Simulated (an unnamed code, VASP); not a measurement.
## SrTe (Fm-3m) in two plane-wave programs

Wanted: the spread between two codes on one cell, functional and k mesh. The cell is taken from a series of runs on this material, whose earlier steps may have relaxed, scaled, displaced or heated it; both programs get it as it stands.

Method: plane waves, with VASP 6.6.1 beside it; PBE, in the unnamed code.

**1. Starting point**

The structure is cubic, space group Fm-3m (No. 225). Conventional cell: a = 6.712 Å, b = 6.712 Å, c = 6.712 Å, α = 90.00°, β = 90.00°, γ = 90.00°. Nearest to Sr lie 6 Te at 3.36 Å. Te has 6 Sr at 3.36 Å nearest. Farther neighbours and most contacts between anions are not listed.

**2. The unnamed code: relaxation of cell and atoms, PBE**

The unnamed code runs on its default PAW (the set named soft_2) files.

The relaxed volume is the usual yardstick between codes: in a stiff, nearly cubic crystal its relative difference is about their pressure difference at one cell divided by the bulk modulus.

Input file input.yaml:

```yaml
crystal:
  lattice:
    - [0.0, 3.3558353, 3.3558353]
    - [3.3558353, 0.0, 3.3558353]
    - [3.3558353, 3.3558353, 0.0]
  atoms:
    - { symbol: Sr, position: [0.0, 0.0, 0.0] }
    - { symbol: Te, position: [0.5, 0.5, 0.5] }
basis:
  ecutwfc: 420
  xc_grid: 2
hamiltonian:
  xc: pbe
kpoints:
  mp_grid: { grid: [7, 7, 7] }
scf:
  occupations: { method: fermi_dirac, width: 0.01 }
  max_iter: 150
output:
  forces: true
  stress: true
relax:
  f_tol: 0.01
  max_steps: 60
  cell: {}
checkpoint:
  write: "../pbe.run"
  compress: false
  write_wavefunctions: false
  write_every: 100000
```

The run is started by

```console
$ dft run input.yaml --threads 1 --pin off --max-ram 2355MiB --backend cpu --events-out ev --progress --plain --runs-dir out
```

Numbers of over 12 decimals in the logs are rounded to 6 here.

Log:

```text
Engine: dft, x86_64-unknown-linux-gnu
Pseudopotentials: kind: paw
Pseudopotential: Sr, paw, valence charge 10, recommended cutoff 420 eV (normal), Sr.paw
Pseudopotential: Te, paw, valence charge 16, recommended cutoff 420 eV (normal), Te.paw
Functional definition: PBE
  parameter kappa = 0.804
  parameter beta = 0.066725
  exchange = pbe_x(kappa = kappa, mu = beta*pi^2/3)
  correlation = pbe_c(beta = beta)
Crystal: 2 atoms, lattice volume = 75.584 Å³
Basis set: ecut = 420 eV, 1459 PW (Γ), exchange–correlation on 64×64×64 points (8 copies of the dense FFT grid, shifted against one another)
Bands: 17, of which v1, the nominal top of the filled ones, is band 13 counted from 1 (12 counted from 0)
Symmetry: 48 space group operations
Space group: Fm-3m (ITA 225), of the structure as read, at distance tolerance 4.2e-5 Å
k-points: 20 of 343
Non-local potential: Sr, projectors of the file, l = 0: 3, l = 1: 2, l = 2: 2
Non-local potential: Te, projectors of the file, l = 0: 2, l = 1: 2, l = 2: 2, l = 3: 2
PAW form: soft (Blöchl's): semilocal exchange-correlation on the pseudo side does not see the compensation charge
PAW one-centre angular grid: Sr, 110 points (default); XC on 64 Gauss nodes
PAW one-centre angular grid: Te, 590 points (default); XC on 64 Gauss nodes
Initial density: superposition of atomic densities (neutral atoms: chi_scale 0, normalization atom), corrected by the library's trained network
Initial wavefunctions: pseudopotential atomic-orbital guess
Functional: x = pbe(κ = 0.804, μ = 0.219515), c = pbe(β = 0.066725)
SCF iter   1: F=—  HF=-10527.678459 eV  |F-HF|=—  |Δ(HF+E_count)|=         —  Δρ=4.96e-4  dr2=2.55e-4  ethr=1.77e-3  ⟨swp⟩=9.4  Hψ=2286  notcnv=0
preconditioner: auto → none  [insulator: Δε(μ)=1.815 eV  Ē_g=7.816 eV  σ=0.010 eV  W_gap=1.00  n_scr=14 (ndim 8)  ℏωp=12.1 eV  f_vac=0.001  D(μ)=0.00/eV (n_scr^D=0)  ε∞_Penn≈3.4]
SCF iter   2: F=—  HF=-10527.679141 eV  |F-HF|=—  |Δ(HF+E_count)|=   6.82e-4  Δρ=2.28e-4  dr2=5.76e-5  ethr=9.82e-7  ⟨swp⟩=3.5  Hψ=1040  notcnv=0
SCF iter   3: F=—  HF=-10527.679203 eV  |F-HF|=—  |Δ(HF+E_count)|=   6.18e-5  Δρ=1.39e-4  dr2=3.79e-5  ethr=2.21e-7  ⟨swp⟩=2.0  Hψ=670  notcnv=0
SCF iter   4: F=—  HF=-10527.679188 eV  |F-HF|=—  |Δ(HF+E_count)|=   1.44e-5  Δρ=5.30e-5  dr2=4.35e-6  ethr=1.46e-7  ⟨swp⟩=2.0  Hψ=408  notcnv=0
SCF iter   5: F=—  HF=-10527.679188 eV  |F-HF|=—  |Δ(HF+E_count)|=   3.01e-7  Δρ=9.75e-6  dr2=1.22e-7  ethr=1.67e-8  ⟨swp⟩=3.0  Hψ=600  notcnv=0
SCF iter   6: F=-10527.679188 eV  HF=-10527.679188 eV  |F-HF|=8.05e-9  |Δ(HF+E_count)|=  6.71e-10  Δρ=2.26e-6  dr2=8.23e-9  ethr=3.85e-10  ⟨swp⟩=5.6  Hψ=1176  notcnv=0
SCF 1 converged in 6 iterations: F = -10527.679188 eV  dr2 = 8.23e-9
  greatest PAW one-centre occupation: 0.998 electrons in one spin orbital (limit 2), on the Te atom at site 1 (counted from 0), in its partial waves of l = 2
relax step   1: F+E_penalty+E_count = -10527.67918779 eV  Δ(F+E_penalty+E_count) = +0.000e0 eV  max|allowed force component| = 7.073e-29 eV/Å  Δτ_max = 0.0000 Å  P = +0.101 GPa  Ω = 75.584 Å³  (6 SCF iters, dr2 threshold 1.00e-7 eV, accepted)
[...]
relax step   2: F+E_penalty+E_count = -10527.67924539 eV  Δ(F+E_penalty+E_count) = -5.760e-5 eV  max|allowed force component| = 5.933e-30 eV/Å  Δτ_max = 0.0000 Å  P = -0.001 GPa  Ω = 75.822 Å³  energy of the carried Pulay correction = -1.620e-5 eV  (4 SCF iters, dr2 threshold 2.56e-8 eV, accepted)
[...]
relax step   3: F+E_penalty+E_count = -10527.67926012 eV  Δ(F+E_penalty+E_count) = -1.473e-5 eV  max|allowed force component| = 4.536e-30 eV/Å  Δτ_max = 0.0000 Å  P = -0.001 GPa  Ω = 75.822 Å³  stress off target by 1.20e-3 GPa  SCF on the basis re-selected at this cell (its energy is not comparable with the rows above)  (5 SCF iters)
basis re-selected at this cell: Δ(F+E_penalty+E_count) = -1.473e-5 eV, ΔP = +0.000 GPa vs the last step (what re-selecting the basis moved, of the pressure what is left beyond the Pulay correction that the steps carried, after the strain that the cell walked since its last selection, with what the two solves' SCF thresholds leave and, on support functions, any second-order correction that the steps lacked; it is no m [...]
SCF converged after 5 iterations
Free energy (F): -10527.679260 eV
Harris-Foulkes:  -10527.679260 eV  (|F-HF|=7.28e-11)
Internal energy: -10527.679260 eV  (E = F + TS)
E sigma→0 (E₀):  -10527.679260 eV
Fermi energy:    7.340660 eV
--- Per-component energies (eV) ---
  E_band       = -380.213910
  E_kinetic    = 425.511469
  E_local      = -2124.325145  (includes V_loc(G=0)·N_el)
  E_nonlocal   = -107.939647
  E_hartree    = 1057.634206
  E_xc         = -298.073365
  E_vxc        = -266.827047  (∫ρ·V_xc dr)
  E_paw        = -7357.706081  (= ΣΔE_a)
  E_vpaw       = -421.901739  (= ΣTr[D̂ρ^β])
  E_aug_tail   = -0.000175  (compensation charges beyond the density's cutoff)
  E_ewald      = -2122.780522
  E_smearing   = -0.000000  (= −TS)
  E_closure    = 0.000000  (closes the sum)
  Σ components = -10527.679260   (vs F -10527.679260, Δ=0.00e0)
--- Forces (eV/Å), atoms counted from 1 ---
  atom   1  Sr    -0.00000000     0.00000000     0.00000000
  atom   2  Te     0.00000000    -0.00000000     0.00000000
  max |Σ_I F_I| component: 7.76e-30 eV/Å
--- Stress (GPa, compression-positive) ---
       -0.001197      -0.000000      -0.000000
       -0.000000      -0.001197      -0.000000
       -0.000000      -0.000000      -0.001197
  P = ⅓ Tr σ = -0.0012 GPa (-0.012 kbar)
--- Relaxed structure (2 steps of the walk, 2 accepted, 1 SCFs on fresh bases) ---
  F+E_penalty+E_count = -10527.67926012 eV   max|allowed force component| = 4.536e-30 eV/Å   (the final SCF, on the basis selected at the relaxed cell)
  cell:  # Å, volume = 75.8219 Å³
    - [0, 3.359347, 3.359347]
    - [3.359347, 0, 3.359347]
    - [3.359347, 3.359347, 0]
  atoms:
    - { symbol: Sr, position: [0, 0, 0] }
    - { symbol: Te, position: [0.5, 0.5, 0.5] }
```

Run time: 1.4 s. Hardware: 1 thread of AMD EPYC 9R45 (Zen 5), shared host; peak memory 0.4 GiB.

The column dr2 measures how far the density is from self-consistency, as an energy; F and HF (Harris–Foulkes) agree once it is small.

**3. VASP: relaxation of cell and atoms, PBE**

The same cell, functional, mesh and smearing now go to VASP, with its own data sets.

Lines of VASP's logs that name or quote its potential files are left out.

Input file INCAR:

```
SYSTEM = SrTe
PREC = Accurate
ENCUT = 500
EDIFF = 1E-07
NELM = 120
ISMEAR = -1
SIGMA = 0.01
LREAL = .FALSE.
ALGO = Normal
GGA = PE
NBANDS = 14
LORBIT = 11
LWAVE = .FALSE.
LCHARG = .FALSE.
ISIF = 3
IBRION = 2
NSW = 80
EDIFFG = -0.005
LASPH = .TRUE.
GGA_COMPAT = .FALSE.
NELMIN = 4
EFERMI = MIDGAP
```

Input file POSCAR:

```
SrTe
1.0
    0.0000000000      3.3558350000      3.3558350000
    3.3558350000      0.0000000000      3.3558350000
    3.3558350000      3.3558350000      0.0000000000
Sr Te
1 1
Direct
    0.0000000000      0.0000000000      0.0000000000
    0.5000000000      0.5000000000      0.5000000000
```

Input file KPOINTS:

```
Automatic mesh
0
Gamma
7 7 7
0 0 0
```

PAW data sets: Sr_sv and Te (PBE family, release 64).

The run is started by

```console
$ mpirun -np 1 vasp_std
```

Log:

```text
[banner, memory and clock lines left out]
running    1 mpi-ranks, on    1 nodes
 distrk:  each k-point on    1 cores,    1 groups
 distr:  one band on    1 cores,    1 groups

 POSCAR found type information on POSCAR SrTe
 POSCAR found :  2 types and       2 ions
 LDA part: xc-table for (Slater+PW92), standard interpolation
 POSCAR, INCAR and KPOINTS ok, starting setup
 FFT: planning ... GRIDC
 FFT: planning ... GRID_SOFT
 FFT: planning ... GRID
 WAVECAR not read
 entering main loop
       N       E                     dE             d eps       ncg     rms          rms(c)
DAV:   1     0.628110942766E+02    0.62811E+02   -0.65896E+03   560   0.944E+02
DAV:   2    -0.456040010611E+01   -0.67371E+02   -0.63361E+02   716   0.183E+02
DAV:   3    -0.825766954995E+01   -0.36973E+01   -0.36769E+01   878   0.361E+01
DAV:   4    -0.836135002248E+01   -0.10368E+00   -0.10365E+00   680   0.596E+00
DAV:   5    -0.836347303244E+01   -0.21230E-02   -0.21229E-02   832   0.777E-01    0.144E+01
DAV:   6    -0.826316434639E+01    0.10031E+00   -0.16679E-01   680   0.225E+00    0.861E+00
DAV:   7    -0.826785495715E+01   -0.46906E-02   -0.19316E-01   718   0.273E+00    0.107E+00
DAV:   8    -0.826791979727E+01   -0.64840E-04   -0.24836E-02   584   0.759E-01    0.357E-01
DAV:   9    -0.826807384185E+01   -0.15404E-03   -0.92876E-04   698   0.225E-01    0.164E-01
DAV:  10    -0.826830519839E+01   -0.23136E-03   -0.18994E-04   560   0.838E-02    0.429E-02
DAV:  11    -0.826832158280E+01   -0.16384E-04   -0.15021E-05   732   0.201E-02    0.373E-02
DAV:  12    -0.826832433870E+01   -0.27559E-05   -0.10010E-05   656   0.155E-02    0.149E-02
DAV:  13    -0.826832464061E+01   -0.30190E-06   -0.25588E-07   630   0.330E-03    0.489E-03
DAV:  14    -0.826832471025E+01   -0.69644E-07   -0.88922E-08   460   0.156E-03
   1 F= -.82683247E+01 E0= -.82683247E+01  d E =-.826832E+01
 curvature:   0.00 expect dE= 0.000E+00 dE for cont linesearch  0.000E+00
 trial: gam= 0.00000 g(F)=  0.638E-61 g(S)=  0.570E-03 ort = 0.000E+00 (trialstep = 0.100E+01)
 search vector abs. value=  0.570E-03
 bond charge predicted
       N       E                     dE             d eps       ncg     rms          rms(c)
DAV:   1    -0.827156584735E+01   -0.32412E-02   -0.69124E-02   738   0.175E+00    0.404E-01
DAV:   2    -0.826944158548E+01    0.21243E-02   -0.60310E-03   778   0.531E-01    0.209E-01
DAV:   3    -0.826857113443E+01    0.87045E-03   -0.17123E-03  1000   0.235E-01    0.157E-01
DAV:   4    -0.826855944571E+01    0.11689E-04   -0.17265E-04   996   0.696E-02    0.845E-02
DAV:   5    -0.826857130241E+01   -0.11857E-04   -0.17288E-04   956   0.621E-02    0.108E-02
DAV:   6    -0.826857077985E+01    0.52257E-06   -0.25652E-06   608   0.109E-02    0.823E-03
DAV:   7    -0.826857058271E+01    0.19714E-06   -0.68537E-07   870   0.395E-03    0.214E-03
DAV:   8    -0.826857050329E+01    0.79414E-07   -0.19075E-08   298   0.127E-03
   2 F= -.82685705E+01 E0= -.82685705E+01  d E =-.245793E-03
 trial-energy change:   -0.000246  1 .order   -0.000250   -0.000570    0.000070
 step:   0.8865(harm=  0.8903)  dis= 0.00000  next Energy=    -8.268574 (dE=-0.250E-03)
 bond charge predicted
       N       E                     dE             d eps       ncg     rms          rms(c)
DAV:   1    -0.826861260739E+01   -0.42025E-04   -0.88935E-04   726   0.199E-01    0.450E-02
DAV:   2    -0.826858397711E+01    0.28630E-04   -0.76610E-05   784   0.602E-02    0.233E-02
DAV:   3    -0.826857247036E+01    0.11507E-04   -0.23462E-05  1000   0.275E-02    0.171E-02
DAV:   4    -0.826857324985E+01   -0.77949E-06   -0.18968E-06   996   0.739E-03    0.918E-03
DAV:   5    -0.826857453867E+01   -0.12888E-05   -0.21671E-06   956   0.693E-03    0.112E-03
DAV:   6    -0.826857454685E+01   -0.81777E-08   -0.28175E-08   376   0.120E-03
   3 F= -.82685745E+01 E0= -.82685745E+01  d E =-.249837E-03
 curvature:  -0.44 expect dE=-0.366E-07 dE for cont linesearch -0.366E-07
 trial: gam=-0.01188 g(F)=  0.273E-60 g(S)=  0.823E-07 ort = 0.685E-05 (trialstep = 0.977E+00)
 search vector abs. value=  0.112E-09
 reached required accuracy - stopping structural energy minimisation
```

Hardware: 1 MPI rank of Intel Xeon 6975P-C (Granite Rapids), shared host.

From OUTCAR (step 3):

```text
ion  position               nearest neighbor table
   1  0.000  0.000  0.000-   2 3.36   2 3.36   2 3.36   2 3.36   2 3.36   2 3.36
   2  0.500  0.500  0.500-   1 3.36   1 3.36   1 3.36   1 3.36   1 3.36   1 3.36

  LATTYP: Found a face centered cubic cell.
 ALAT       =     6.7116700000

 Subroutine GETGRP returns: Found 48 space group operations
 (whereof 48 operations were pure point group operations)

The static configuration has the point symmetry O_h .

 Found     20 irreducible k-points:

   k-points           NKPTS =     20   k-points in BZ     NKDIM =     20   number of bands    NBANDS=     14

   dimension x,y,z NGX =    36 NGY =   36 NGZ =   36
   dimension x,y,z NGXF=    72 NGYF=   72 NGZF=   72

   ENCUT  =  500.0 eV  36.75 Ry    6.06 a.u.   8.65  8.65  8.65*2*pi/ulx,y,z

   NELECT =      16.0000    total number of electrons

 k-points in reciprocal lattice and weights: Automatic mesh
   0.00000000  0.00000000  0.00000000       0.003
   0.14285714  0.00000000  0.00000000       0.023
   0.28571429  0.00000000  0.00000000       0.023
   0.42857143  0.00000000  0.00000000       0.023
   0.14285714  0.14285714  0.00000000       0.017
   0.28571429  0.14285714  0.00000000       0.070
   0.42857143  0.14285714  0.00000000       0.070
  -0.42857143  0.14285714  0.00000000       0.070
  -0.28571429  0.14285714  0.00000000       0.070
[...]
-0.42857143  0.42857143  0.14285714       0.070
  -0.28571429  0.42857143  0.14285714       0.070

 average (electrostatic) potential at core
       1 -38.1059       2 -90.0969

 E-fermi :   3.5598

 k-point     1 :       0.0000    0.0000    0.0000
  band No.  band energies     occupation
    ...
      4     -14.0885      2.00000
      5      -7.2414      2.00000
      6       2.6505      2.00000
      7       2.6505      2.00000
      8       2.6505      2.00000
      9       5.3789      0.00000
     10       5.9460      0.00000
     11       5.9460      0.00000
     12       5.9460      0.00000
     13       6.5630      0.00000
    ...

 k-point     2 :       0.1429    0.0000    0.0000
  band No.  band energies     occupation
    ...
      4     -14.0895      2.00000
      5      -7.1397      2.00000
      6       1.8491      2.00000
      7       2.3838      2.00000
      8       2.3838      2.00000
      9       5.7647      0.00000
     10       6.2044      0.00000
     11       6.2044      0.00000
     12       6.5230      0.00000
     13       7.0723      0.00000
    ...

 k-point     3 :       0.2857    0.0000    0.0000
  band No.  band energies     occupation
    ...
      4     -14.0918      2.00000
      5      -6.8979      2.00000
      6       0.7044      2.00000
      7       1.9250      2.00000
      8       1.9250      2.00000
      9       5.9327      0.00000
     10       6.8527      0.00000
     11       6.8527      0.00000
     12       7.9871      0.00000
     13       8.2821      0.00000
    ...

  Total        0.0010667      0.0010667      0.0010667      0.0000000      0.0000000      0.0000000
  in kB        0.0224836      0.0224836      0.0224836      0.0000000      0.0000000      0.0000000
  external PRESSURE =       0.0224836 kB  Pullay stress =       0.0000000 kB

  energy-cutoff  :      500.00
  volume of cell :       76.02
      direct lattice vectors                 reciprocal lattice vectors
     0.000000000  3.362202800  3.362202800    -0.148712029  0.148712029  0.148712029
     3.362202800 -0.000000000  3.362202800     0.148712029 -0.148712029  0.148712029
     3.362202800  3.362202800  0.000000000     0.148712029  0.148712029 -0.148712029

 POSITION                                       TOTAL-FORCE (eV/Angst)
 -----------------------------------------------------------------------------------
      0.00000     -0.00000      0.00000         0.000000      0.000000      0.000000
      3.36220      3.36220      3.36220        -0.000000     -0.000000     -0.000000
 -----------------------------------------------------------------------------------
    total drift:                                0.000000      0.000000      0.000000

  FREE ENERGIE OF THE ION-ELECTRON SYSTEM (eV)
  ---------------------------------------------------
  free  energy   TOTEN  =        -8.2685745469 eV

  energy  without entropy=       -8.2685745469  energy(sigma->0) =       -8.26857455

 reached required accuracy - stopping structural energy minimisation

 total charge
# of ion       s       p       d       tot
------------------------------------------
    1        2.008   5.769   0.181   7.957
    2        1.336   2.140   0.004   3.480
--------------------------------------------------
tot          3.345   7.909   0.184  11.438

[... 3 further parts left out ...]
```

CONTCAR:

```
SrTe
   1.00000000000000
     0.0000000000000000    3.3622027995562025    3.3622027995562025
     3.3622027995562025   -0.0000000000000000    3.3622027995562025
     3.3622027995562025    3.3622027995562025    0.0000000000000000
  Sr              Te
     1     1
Direct
     0.0000000000000000    0.0000000000000000    0.0000000000000000
     0.5000000000000000    0.5000000000000000    0.5000000000000000
```

**4. Comparison**

Known differences besides the potentials themselves: the data sets hold 26 valence electrons in the unnamed code (on its default PAW (the set named soft_2) files) and 16 in VASP; the cutoff is 420 eV in the unnamed code and 500 eV in VASP; the unnamed code adds a Pulay correction to the stress that steers its cell, VASP none. Total energies have different zeros and are not compared.

Compared:

| quantity | unnamed code | VASP | difference |
| --- | --- | --- | --- |
| volume (Å³) | 75.82 | 76.02 | -0.25 % |
| edge a after relaxation, in the typed setting (Å) | 4.751 | 4.755 | -0.09 % |

**5. Summary of results**

```
difference in volume (relaxation of cell and atoms, PBE) : -0.25 %
```

**Reading.** The difference in volume is -0.25 % (relaxation of cell and atoms, PBE), within the 1.2 % picked in this series as the mark of a large difference, as far as the stopping tolerances let one tell. The data sets hold unlike numbers of valence electrons (26 in the unnamed code and 16 in VASP), so part of the differences may come from the potentials. Such differences can come from data sets, numerical settings and the points named under the comparisons, not from the functional's error against experiment.

[Lines on the potential files, build, host, timing and source positions are cut from VASP's logs without a mark.]

[Logs are printed without paths, hosts, clocks, repeated set-up lines and the standing remarks that a program may print on its own settings, such as how far it seeks lower states.]

[Hosts, paths, dates, database ids (printed as entryN), source tags and the programs' standing remarks are cut or masked in the printed files.]

[VASP runs that did not converge can be left out without a line of their own.]
